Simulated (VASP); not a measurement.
# A single sheet of Bi2Te2PbS2 in VASP, part 2 of 3

How does a single sheet of Bi2Te2PbS2 behave as a surface?

VASP 6.6.1, plane waves and PAW; the level of theory is named at each step.

So far. Step 2 (Relaxing the slab): The run ended after 10 ionic steps, 0.023 eV below its first step, once the forces on the free atoms met EDIFFG = -0.03.

## (3) Vacuum level and density of states

Level of this step: PBEsol; plane waves and PAW (Te, Bi, S, Pb) (VASP).

A static run writes the electrostatic potential without exchange and correlation (LVHAR), which is flat in the vacuum and gives the level to count from. The dipole correction cancels the field that unlike faces would set up across the vacuum.

The input, INCAR:

```
SYSTEM = Bi2Te2PbS2
PREC = Normal
ENCUT = 300
EDIFF = 1E-06
NELM = 120
ISMEAR = 0
SIGMA = 0.05
LREAL = .FALSE.
ALGO = Fast
GGA = PS
NBANDS = 37
LORBIT = 11
LWAVE = .FALSE.
LCHARG = .TRUE.
IDIPOL = 3
LDIPOL = .TRUE.
DIPOL = 0.5 0.5 0.5
LVHAR = .TRUE.
LVACPOTAV = .TRUE.
LELF = .TRUE.
NEDOS = 1500
```

The input, POSCAR:

```
Bi2Te2PbS2
1.0
    4.2701000000      0.0000000000      0.0000000000
   -2.1350500000      3.6980150770      0.0000000000
    0.0000000000      0.0000000000     25.4540012116
Te Bi S Pb
2 2 2 1
Direct
    0.6666666670      0.3333333330      0.7009538933
    0.6666666670      0.3333333330      0.2990461067
    0.0000000000      0.0000000000      0.6317900774
    0.3333333330      0.6666666670      0.3682099226
    0.3333333330      0.6666666670      0.5650672295
    0.0000000000      0.0000000000      0.4349327705
    0.6666666670      0.3333333330      0.5000000000
```

The input, KPOINTS:

```
Automatic mesh
0
Gamma
9 9 1
0 0 0
```

The input, KPOINTS_OPT:

```
Line mode
14
Line-mode
Reciprocal
  0.00000000   0.00000000   0.00000000 GAMMA
  0.50000000   0.00000000   0.00000000 M

  0.50000000   0.00000000   0.00000000 M
  0.33333333   0.33333333   0.00000000 K

  0.33333333   0.33333333   0.00000000 K
  0.00000000   0.00000000   0.00000000 GAMMA
```

PAW data sets: Te, Bi, S and Pb (PBE family, release 64).

Command:

```
$ mpirun -np 4 vasp_std
```

The program printed:

```text
[banner, memory and clock lines left out]
running    4 mpi-ranks, on    1 nodes
 distrk:  each k-point on    4 cores,    1 groups
 distr:  one band on    1 cores,    4 groups

 POSCAR found type information on POSCAR TeBiS Pb
 POSCAR found :  4 types and       7 ions
 [... a notice as in an earlier step ...]

 LDA part: xc-table for (Slater+PW92), standard interpolation
|                                                                             |
|           W    W    AA    RRRRR   N    N  II  N    N   GGGG   !!!           |
|           W    W   A  A   R    R  NN   N  II  NN   N  G    G  !!!           |
|           W    W  A    A  R    R  N N  N  II  N N  N  G       !!!           |
|           W WW W  AAAAAA  RRRRR   N  N N  II  N  N N  G  GGG   !            |
|           WW  WW  A    A  R   R   N   NN  II  N   NN  G    G                |
|           W    W  A    A  R    R  N    N  II  N    N   GGGG   !!!           |
|                                                                             |
|     The number of bands has been changed from the values supplied in        |
|     The orbitals not found in the WAVECAR file will be initialized with     |
|     random numbers, which is usually adequate. For correlated               |
|     calculations, however, you should redo the groundstate calculation.     |
|     I found NBANDS = 37. Now, NBANDS = 40.                                  |
|                                                                             |

 POSCAR, INCAR and KPOINTS ok, starting setup
 FFT: planning ... GRIDC
 FFT: planning ... GRID_SOFT
 FFT: planning ... GRID
 WAVECAR not read
 entering main loop
       N       E                     dE             d eps       ncg     rms          rms(c)
DAV:   1     0.167748420494E+03    0.16775E+03   -0.90120E+03   960   0.461E+02
DAV:   2    -0.935312748610E+01   -0.17710E+03   -0.16752E+03  1296   0.112E+02
DAV:   3    -0.308765928337E+02   -0.21523E+02   -0.21177E+02  1248   0.416E+01
DAV:   4    -0.318163757106E+02   -0.93978E+00   -0.93937E+00  1224   0.946E+00
DAV:   5    -0.318330375552E+02   -0.16662E-01   -0.16661E-01  1392   0.142E+00    0.128E+01
RMM:   6    -0.308265043160E+02    0.10065E+01   -0.14274E+00  1117   0.269E+00    0.771E+00
RMM:   7    -0.308269734824E+02   -0.46917E-03   -0.38439E-01  1136   0.150E+00    0.252E+00
RMM:   8    -0.308046418377E+02    0.22332E-01   -0.58829E-02  1162   0.742E-01    0.669E-01
RMM:   9    -0.308001633266E+02    0.44785E-02   -0.82213E-03  1124   0.318E-01    0.438E-01
RMM:  10    -0.308001283106E+02    0.35016E-04   -0.23803E-03  1264   0.154E-01    0.188E-01
RMM:  11    -0.307997925343E+02    0.33578E-03   -0.82810E-04  1191   0.900E-02    0.404E-02
RMM:  12    -0.307998167925E+02   -0.24258E-04   -0.13719E-04  1324   0.424E-02    0.408E-02
RMM:  13    -0.307998388719E+02   -0.22079E-04   -0.29240E-05  1251   0.173E-02    0.987E-03
RMM:  14    -0.307998464453E+02   -0.75734E-05   -0.78695E-06  1260   0.898E-03    0.572E-03
RMM:  15    -0.307998780625E+02   -0.31617E-04   -0.60600E-06  1169   0.602E-03    0.871E-03
RMM:  16    -0.307998857480E+02   -0.76855E-05   -0.14792E-06  1055   0.302E-03    0.664E-03
RMM:  17    -0.307999049343E+02   -0.19186E-04   -0.12652E-06  1090   0.260E-03    0.133E-03
RMM:  18    -0.307999088475E+02   -0.39133E-05   -0.28428E-07   994   0.142E-03    0.127E-03
RMM:  19    -0.307999201565E+02   -0.11309E-04   -0.16530E-07   948   0.106E-03    0.118E-03
RMM:  20    -0.307999214755E+02   -0.13190E-05   -0.23720E-08   726   0.662E-04    0.925E-04
RMM:  21    -0.307999236665E+02   -0.21910E-05   -0.19939E-08   717   0.618E-04    0.494E-04
RMM:  22    -0.307999244845E+02   -0.81803E-06   -0.15487E-08   683   0.604E-04
|                                                                             |
|           W    W    AA    RRRRR   N    N  II  N    N   GGGG   !!!           |
|           W    W   A  A   R    R  NN   N  II  NN   N  G    G  !!!           |
|           W    W  A    A  R    R  N N  N  II  N N  N  G       !!!           |
|           W WW W  AAAAAA  RRRRR   N  N N  II  N  N N  G  GGG   !            |
|           WW  WW  A    A  R   R   N   NN  II  N   NN  G    G                |
|           W    W  A    A  R    R  N    N  II  N    N   GGGG   !!!           |
|                                                                             |
|     Did not find any points to average over, which means that no vacuum     |
|     field-free region was found. Please increase the size of  your cell     |
|     in the dimension of the dipole correction to obtain accurate            |
|     workfunction values.                                                    |
|                                                                             |

   1 F= -.30799924E+02 E0= -.30799924E+02  d E =-.197717E-11
 Start KPOINTS_OPT (optional k-point list driver)
k-point batch [1-12\42]
       N       E                     dE             ncg
DAV:   1     0.153289246277E+03   -0.32876E+04      960
DAV:   2    -0.203385988887E+04   -0.21871E+04     1296
DAV:   3    -0.230807499297E+04   -0.27422E+03     1232
DAV:   4    -0.231986994369E+04   -0.11795E+02     1224
DAV:   5    -0.232006645579E+04   -0.19651E+00     1352
DAV:   6    -0.232007330334E+04   -0.68476E-02     1256
DAV:   7    -0.232007350875E+04   -0.20540E-03     1392
DAV:   8    -0.232007351550E+04   -0.67571E-05     1056
DAV:   9    -0.232007351587E+04   -0.37156E-06      816
[...]
k-point batch [37-42\42]
       N       E                     dE             ncg
DAV:   1     0.393609730076E+04   -0.38324E+03      480
DAV:   2     0.281860505627E+04   -0.11175E+04      656
DAV:   3     0.267461065421E+04   -0.14399E+03      608
DAV:   4     0.266879189302E+04   -0.58188E+01      616
DAV:   5     0.266868987886E+04   -0.10201E+00      672
DAV:   6     0.266868661423E+04   -0.32646E-02      640
DAV:   7     0.266868649977E+04   -0.11445E-03      712
DAV:   8     0.266868649533E+04   -0.44465E-05      544
DAV:   9     0.266868649515E+04   -0.17722E-06      400
```

Elapsed: 43 s, on 4 MPI ranks of Intel Xeon 6975P-C (Granite Rapids), shared host; peak memory 0.69 GiB; 2.6 min of CPU time.

OUTCAR, selected parts (step 3):

```text
 Found     12 irreducible k-points:

   k-points           NKPTS =     12   k-points in BZ     NKDIM =     12   number of bands    NBANDS=     40

   NELECT =      38.0000    total number of electrons

 dipolmoment           0.000000      0.000000      0.000000 electrons x Angstroem

 E-fermi :  -0.1634

 k-point     1 :       0.0000    0.0000    0.0000
  band No.  band energies     occupation
    ...
     15      -0.8183      2.00000
     16      -0.8183      2.00000
     17      -0.7517      2.00000
     18      -0.7517      2.00000
     19      -0.5876      2.00000
     20       0.3901      0.00000
     21       1.3927      0.00000
     22       1.5571      0.00000
     23       1.5571      0.00000
     24       2.0124      0.00000
    ...

 k-point     2 :       0.1111    0.0000    0.0000
  band No.  band energies     occupation
    ...
     15      -1.0190      2.00000
     16      -0.9069      2.00000
     17      -0.8205      2.00000
     18      -0.5917      2.00000
     19      -0.5072      2.00000
     20       0.9487      0.00000
     21       1.5630      0.00000
     22       1.7677      0.00000
     23       1.8110      0.00000
     24       2.2106      0.00000
    ...

  Total       -1.7319130     -1.7319130     -0.1870810     -0.0000000     -0.0000000      0.0000000
  in kB       -6.9035724     -6.9035724     -0.7457231     -0.0000000     -0.0000000      0.0000000
  external PRESSURE =      -4.8509559 kB  Pullay stress =       0.0000000 kB

 POSITION                                       TOTAL-FORCE (eV/Angst)
 -----------------------------------------------------------------------------------
      2.13505      1.23267     17.84208         0.000000      0.000000     -0.004773
      2.13505      1.23267      7.61192        -0.000000      0.000000      0.004773
      0.00000      0.00000     16.08159         0.000000     -0.000000      0.003892
     -0.00000      2.46534      9.37242         0.000000      0.000000     -0.003892
     -0.00000      2.46534     14.38322        -0.000000      0.000000     -0.018427
      0.00000      0.00000     11.07078         0.000000     -0.000000      0.018427
      2.13505      1.23267     12.72700        -0.000000      0.000000     -0.000000
 -----------------------------------------------------------------------------------
    total drift:                                0.000000     -0.000000      0.000001

  FREE ENERGIE OF THE ION-ELECTRON SYSTEM (eV)
  ---------------------------------------------------
  free  energy   TOTEN  =       -30.7999244845 eV

  energy  without entropy=      -30.7999244845  energy(sigma->0) =      -30.79992448

 vacuum level on the upper side and lower side of the slab         5.192         5.192

 total charge
# of ion       s       p       d       tot
------------------------------------------
    1        1.396   1.942   0.020   3.357
    2        1.396   1.942   0.020   3.357
    3        1.812   1.563   0.146   3.521
    4        1.812   1.563   0.146   3.521
    5        1.352   2.302   0.000   3.654
    6        1.352   2.302   0.000   3.654
    7        1.803   0.969   0.127   2.899
--------------------------------------------------
tot         10.921  12.585   0.458  23.964

[... 7 parts as in an earlier step ...]

[... 6 further parts left out ...]
```

This step gave:

- electronic cycles: 22
- Fermi energy: -0.1634 eV
- least gap on mesh and path: 0.751 eV
- least direct gap on mesh and path: 0.9408 eV
- vacuum levels: 5.192, 5.192 eV
- ionisation potentials of the upper and lower face: 5.553, 5.553 eV
- electron affinities of the upper and lower face: 4.802, 4.802 eV

The electronic bands at the labelled points (eV, zero at the valence-band top; v1 is the highest filled band, c1 the lowest empty one):

```tsv
point	v4	v3	v2	v1	c1	c2	c3	c4
Γ	-0.46	-0.39	-0.39	-0.23	0.75	1.75	1.92	1.92
0.46 of the way	-0.82	-0.59	-0.44	-0.10	1.62	2.13	2.54	3.00
M	-1.25	-0.87	-0.79	-0.34	1.60	2.65	2.73	2.74
0.46 of the way	-1.32	-0.97	-0.59	-0.12	2.10	2.46	2.97	3.16
K	-1.38	-0.62	-0.62	-0.22	2.44	2.44	3.24	3.67
0.46 of the way	-0.79	-0.59	-0.49	-0.16	2.14	2.27	2.79	2.93
Γ	-0.46	-0.39	-0.39	-0.23	0.75	1.75	1.92	1.92
```

Of the projections kept (Te, Bi, S, Pb), the largest for each band there; the rest of the weight can lie on other orbitals:

```tsv
point	v4	v3	v2	v1	c1	c2	c3	c4
Γ	Te 0.59	Te 0.63	Te 0.63	S 0.38	Bi 0.42	Bi 0.59	Bi 0.51	Bi 0.51
M	Te 0.49	S 0.46	Te 0.46	S 0.39	Bi 0.35	Bi 0.44	Bi 0.50	Bi 0.50
K	Te 0.52	S 0.43	S 0.43	S 0.46	Bi 0.45	Bi 0.45	Bi 0.44	Bi 0.58
Γ	Te 0.59	Te 0.63	Te 0.63	S 0.38	Bi 0.42	Bi 0.59	Bi 0.51	Bi 0.51
```

The density of states has structure finer than the step of the table below, so its rows give means over 1 eV, whole bins alone (the curve runs from -12.0 to 8.71 eV). Peaks (eV: height): total -2.0: 12.3, -0.9: 13.3, 4.4: 11.1, 8.0: 11.3; Te s -10.8: 2.67, -9.6: 2.49, -9.2: 2.44, -8.7: 1.50; Te p -2.0: 1.78, -1.2: 1.87, -0.9: 3.06, -0.3: 2.00; Te d 7.0: 0.354, 7.6: 0.436, 8.1: 0.550, 8.5: 0.392; Bi s -10.8: 3.38, -10.5: 2.48, -9.2: 2.22, -8.7: 1.68.

Means over bins of 0.084 eV. Density of states against energy, zero at the valence-band top; means over each step; 7 of 11 lines; values in states/eV/cell:

```tsv
energy (eV)	total	Te s	Te p	Te d	Bi s	Bi p	Bi d
-11	3.73	0.922	0.0265	0.00180	1.06	0.0645	0.00823
-10	1.04	0.412	0.00763	7.9e-4	0.340	0.0205	0.00380
-9	2.37	0.889	0.0142	0.00182	0.828	0.0419	0.00622
-8	1.59	0.273	0.00553	3.2e-4	0.324	0.0139	0.00129
-7	1.22	0.0103	0.00140	3.1e-5	0.0334	0.00738	0.00148
-6	0.0290	9.5e-4	1.2e-4	0	0.00267	6.6e-5	0
-5	0.260	0.00258	0.0139	2.6e-4	8.8e-5	0.0446	2.7e-4
-4	2.68	0.0234	0.212	0.00410	0.00561	0.513	0.00800
-3	5.23	0.0419	0.465	0.00916	0.0108	0.998	0.0235
-2	5.55	0.0345	0.754	0.00826	0.0419	0.779	0.0495
-1	6.85	0.0187	1.62	0.00901	0.109	0.467	0.132
0	3.43	0.00525	0.757	0.00336	0.170	0.135	0.0533
1	0.251	0.00498	0.0300	0.00146	0.00391	0.0480	0.00153
2	3.96	0.0541	0.446	0.0343	0.0175	1.06	0.0300
3	5.91	0.0623	0.763	0.0690	0.0204	1.96	0.0303
4	5.54	0.0371	0.327	0.0764	0.0128	0.948	0.115
5	4.04	0.0142	0.0772	0.0635	0.00974	0.249	0.138
6	3.94	0.0135	0.107	0.144	0.00353	0.131	0.293
7	5.69	0.0257	0.210	0.202	0.0130	0.164	0.397
8	7.35	0.0388	0.272	0.327	0.0324	0.251	0.400
```

The planar average of the electrostatic potential oscillates, so the rows of the table below give means over windows of 1 Å about each position, cut where the curve ends. Its maxima inside the range that stand out by 2 % of the span (Å: eV): 8.5: -3.95, 10.4: -1.57, 11.8: -1.83, 13.7: -1.83, 15.1: -1.57, 17.0: -3.95. Its minima: 7.7: -10.9, 9.3: -8.97, 11.1: -6.27, 12.7: -5.24, 14.4: -6.27, 16.1: -8.97, 17.8: -10.9.

Zero at the Fermi level. Planar average of the electrostatic potential against height; means over each step:

```tsv
height (Å)	planar average of the electrostatic potential (eV)
0	5.36
1	5.36
2	5.36
3	5.36
4	5.36
5	5.32
6	4.68
7	-3.37
8	-7.95
9	-7.04
10	-4.65
11	-4.81
12	-3.06
13	-4.30
14	-4.01
15	-3.33
16	-7.82
17	-5.70
18	-8.52
19	2.85
20	5.21
21	5.35
22	5.36
23	5.36
24	5.36
25	5.36
```

Density of states in the PAW spheres, an atom over height of the layer and energy from the Fermi level.

Values in states/eV, 22 rows by 7 columns, each cell a mean:
```
0.00 0.01 0.00 0.01 0.00 0.01 0.00
0.02 0.01 0.02 0.01 0.02 0.01 0.02
0.76 0.35 0.76 0.43 0.76 0.35 0.76
0.69 0.30 0.49 0.18 0.49 0.30 0.69
0.97 0.38 0.75 0.32 0.75 0.38 0.97
0.74 0.37 0.46 0.39 0.46 0.37 0.74
0.45 0.38 0.58 0.34 0.58 0.38 0.45
0.36 0.47 0.56 0.31 0.56 0.47 0.36
0.31 0.58 0.58 0.25 0.58 0.58 0.31
0.27 0.54 0.58 0.32 0.58 0.54 0.27
0.21 0.45 0.43 0.27 0.43 0.45 0.21
0.20 0.41 0.32 0.24 0.32 0.41 0.20
0.05 0.14 0.15 0.15 0.15 0.14 0.05
0.05 0.14 0.14 0.15 0.14 0.14 0.05
0.00 0.01 0.01 0.01 0.01 0.01 0.00
0.00 0.00 0.00 0.00 0.00 0.00 0.00
0.00 0.00 0.00 0.00 0.00 0.00 0.00
0.00 0.00 0.00 0.00 0.00 0.00 0.00
0.00 0.01 0.04 0.16 0.04 0.01 0.00
0.00 0.02 0.08 0.42 0.08 0.02 0.00
0.00 0.02 0.10 0.88 0.10 0.02 0.00
0.01 0.03 0.11 1.89 0.11 0.03 0.01
```
Columns: height of the layer (Å) from 7.6 to 17.8 (not evenly spaced); rows upwards: energy from the Fermi level (eV) from -7.9 to 0.5.

(Part 2 of 3 ends here.)

[Lines on the potential files, build, host, timing and source positions are cut from VASP's logs without a mark.]

[Logs are printed without paths, hosts, clocks, repeated set-up lines and the standing remarks that a program may print on its own settings, such as how far it seeks lower states.]

[Hosts, paths, dates, database ids (printed as entryN), source tags and the programs' standing remarks are cut or masked in the printed files.]

[In band tables of VASP the shares of atoms and orbitals are scaled to a sum of 1 inside the atoms' spheres.]

[Runs that stopped without an error message from VASP are left out.]
